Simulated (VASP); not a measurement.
# LaAgSb2 (P4/nmm) in VASP: notebook, part 2 of 2

VASP 6.6.1.

### 3 Single point, PBEsol

This run uses another cell than the first one, of 26.36 Å³/atom, 1.032 times its volume.

INCAR reads:

```
SYSTEM = LaAgSb2
  PREC = Accurate
  ENCUT = 520
  EDIFF = 1E-6
  ISMEAR = -1
  SIGMA = 0.1
  LREAL = .False.
  LASPH = .True.
  NELM = 80
  ALGO = Normal
  ISIF = 2
  LWAVE = .False.
  LCHARG = .False.
  GGA = PS
  NBANDS = 42
```

KPOINTS reads:

```
Automatic mesh
0
Gamma
  6 6 3
  0 0 0
```

POSCAR reads:

```
LaAgSb2
1.0
    4.4071615941      0.0000000000      0.0000000000
    0.0000000000      4.4071615941      0.0000000000
    0.0000000000      0.0000000000     10.8552654599
La Ag Sb
2 2 4
Direct
    0.5000000000      0.0000000000      0.7413979326
    0.0000000000      0.5000000000      0.2586020674
    0.0000000000      0.0000000000      0.0000000000
    0.5000000000      0.5000000000      0.0000000000
    0.5000000000      0.0000000000      0.1683450225
    0.0000000000      0.5000000000      0.8316549775
    0.0000000000      0.0000000000      0.5000000000
    0.5000000000      0.5000000000      0.5000000000
```

Potentials or basis: VASP PAW PBE potentials, release 64 (La, Ag, Sb).

Started as:

```console
cat potpaw_PBE.64/La/POTCAR potpaw_PBE.64/Ag/POTCAR potpaw_PBE.64/Sb/POTCAR > POTCAR
mpirun -np 1 vasp_std > vasp.out
```

OUTCAR:

```text
SYSTEM = LaAgSb2
   PREC = Accurate
   ENCUT = 520
   EDIFF = 1E-6
   ISMEAR = -1
   LREAL = .False.
   LASPH = .True.
   NELM = 80
   ISIF = 2
   GGA = PS

 ion  position               nearest neighbor table
   1  0.500  0.000  0.741-   6 3.27   6 3.27   6 3.27   6 3.27   8 3.42   8 3.42   7 3.42   7 3.42
                             3 3.57   4 3.57   4 3.57   3 3.57
   2  0.000  0.500  0.259-   5 3.27   5 3.27   5 3.27   5 3.27   7 3.42   8 3.42   8 3.42   7 3.42
                             4 3.57   3 3.57   4 3.57   3 3.57
   3  0.000  0.000  0.000-   5 2.86   6 2.86   6 2.86   5 2.86   4 3.12   4 3.12   4 3.12   4 3.12
                             1 3.57   2 3.57   2 3.57   1 3.57
   4  0.500  0.500  0.000-   5 2.86   6 2.86   5 2.86   6 2.86   3 3.12   3 3.12   3 3.12   3 3.12
                             2 3.57   1 3.57   2 3.57   1 3.57
   5  0.500  0.000  0.168-   3 2.86   4 2.86   4 2.86   3 2.86   2 3.27   2 3.27   2 3.27   2 3.27

   6  0.000  0.500  0.832-   3 2.86   4 2.86   3 2.86   4 2.86   1 3.27   1 3.27   1 3.27   1 3.27

   7  0.000  0.000  0.500-   8 3.12   8 3.12   8 3.12   8 3.12   2 3.42   1 3.42   1 3.42   2 3.42

   8  0.500  0.500  0.500-   7 3.12   7 3.12   7 3.12   7 3.12   2 3.42   2 3.42   1 3.42   1 3.42

  LATTYP: Found a simple tetragonal cell.
 ALAT       =     4.4071615941
[... 203 lines left out ...]
      4      -8.3227      2.00000
      5      -8.1738      2.00000
      6      -8.1738      2.00000
[... 889 lines left out ...]
     41      10.3250      0.00000
     42      10.3486      0.00000

------------------------ aborting loop because EDIFF is reached ----------------------------------------

  FORCE on cell =-STRESS in cart. coord.  units (eV):
  Direction    XX          YY          ZZ          XY          YZ          ZX
  --------------------------------------------------------------------------------------
  -------------------------------------------------------------------------------------
  Total       -2.6488241     -2.6488241     -2.7105769      0.0000000      0.0000000     -0.0000000
  in kB      -20.1282170    -20.1282170    -20.5974721      0.0000000      0.0000000     -0.0000000
  external PRESSURE =     -20.2846354 kB  Pullay stress =       0.0000000 kB

 VOLUME and BASIS-vectors are now :
 -----------------------------------------------------------------------------
  energy-cutoff  :      520.00
  volume of cell :      210.84
      direct lattice vectors                 reciprocal lattice vectors
     4.407161594  0.000000000  0.000000000     0.226903411  0.000000000  0.000000000
     0.000000000  4.407161594  0.000000000     0.000000000  0.226903411  0.000000000
     0.000000000  0.000000000 10.855265460     0.000000000  0.000000000  0.092121193

 POSITION                                       TOTAL-FORCE (eV/Angst)
 -----------------------------------------------------------------------------------
      2.20358      0.00000      8.04807        -0.000000      0.000000     -0.000942
      0.00000      2.20358      2.80719         0.000000      0.000000      0.000942
      0.00000      0.00000      0.00000         0.000000      0.000000     -0.000000
      2.20358      2.20358      0.00000        -0.000000     -0.000000     -0.000000
      2.20358      0.00000      1.82743         0.000000      0.000000      0.000188
      0.00000      2.20358      9.02784        -0.000000      0.000000     -0.000188
      0.00000      0.00000      5.42763        -0.000000     -0.000000     -0.000000
      2.20358      2.20358      5.42763        -0.000000      0.000000     -0.000000
 -----------------------------------------------------------------------------------
    total drift:                                0.000000      0.000000     -0.000000

  FREE ENERGIE OF THE ION-ELECTRON SYSTEM (eV)
  ---------------------------------------------------
  free  energy   TOTEN  =       -41.7616213362 eV

  energy  without entropy=      -41.7057476238  energy(sigma->0) =      -41.73368448
```

OSZICAR:

```text
N       E                     dE             d eps       ncg     rms          rms(c)
DAV:   1     0.603196420011E+03    0.60320E+03   -0.23278E+04  1680   0.182E+03
DAV:   2     0.986355574947E+02   -0.50456E+03   -0.46173E+03  2006   0.351E+02
DAV:   3    -0.222293350278E+02   -0.12086E+03   -0.11339E+03  2198   0.176E+02
DAV:   4    -0.422155705805E+02   -0.19986E+02   -0.18324E+02  3150   0.675E+01
DAV:   5    -0.438731145038E+02   -0.16575E+01   -0.16346E+01  2998   0.191E+01    0.109E+01
DAV:   6    -0.418040955372E+02    0.20690E+01   -0.26083E+01  2912   0.354E+01    0.906E+00
DAV:   7    -0.418244123171E+02   -0.20317E-01   -0.38814E+00  2776   0.135E+01    0.485E+00
DAV:   8    -0.417692526862E+02    0.55160E-01   -0.69355E-01  2872   0.494E+00    0.165E+00
DAV:   9    -0.417602708616E+02    0.89818E-02   -0.96672E-02  2760   0.219E+00    0.307E-01
DAV:  10    -0.417607378929E+02   -0.46703E-03   -0.16214E-02  2984   0.786E-01    0.156E-01
DAV:  11    -0.417612184798E+02   -0.48059E-03   -0.24591E-03  3024   0.234E-01    0.805E-02
DAV:  12    -0.417614528485E+02   -0.23437E-03   -0.65808E-04  3136   0.119E-01    0.533E-02
DAV:  13    -0.417616098033E+02   -0.15695E-03   -0.85570E-04  3040   0.117E-01    0.166E-02
DAV:  14    -0.417616197272E+02   -0.99240E-05   -0.10268E-04  3136   0.437E-02    0.104E-02
DAV:  15    -0.417616214328E+02   -0.17056E-05   -0.24388E-05  2960   0.233E-02    0.504E-03
DAV:  16    -0.417616213362E+02    0.96599E-07   -0.93074E-06  2384   0.163E-02
   1 F= -.41761621E+02 E0= -.41733684E+02  d E =-.558737E-01
```

Run time: 4.5 min. Hardware: 1 thread of Intel Xeon Platinum 8488C (Sapphire Rapids), shared host; peak memory 0.42 GiB.

Results:

| Quantity | Value |
| --- | --- |
| Free energy | -41.7616 eV |
| Pressure | -2.0 GPa |
| Band gap on the k mesh | zero (band 32 reaches 8.45 eV, above the bottom of band 33 at 7.67 eV) |

Levels at points of the mesh, in eV from the Fermi level:
| k point | band 29 | band 30 | band 31 | band 32 | band 33 | band 34 | band 35 | band 36 |
| --- | --- | --- | --- | --- | --- | --- | --- | --- |
| (0.00, 0.00, 0.00) | -1.16 | -0.78 | 0.23 | 0.31 | 0.31 | 1.38 | 1.73 | 1.92 |
| (0.50, 0.00, 0.00) | -1.33 | -1.33 | -0.76 | -0.76 | -0.42 | -0.42 | 1.90 | 1.90 |
| (0.50, 0.50, 0.00) | -2.24 | -2.24 | -1.61 | -1.61 | 1.83 | 1.83 | 2.03 | 2.03 |

Caveat: the PAW data sets were made with another functional, which shifts forces and pressure a little; spin-orbit coupling is left out, which moves the levels of the heavy elements.
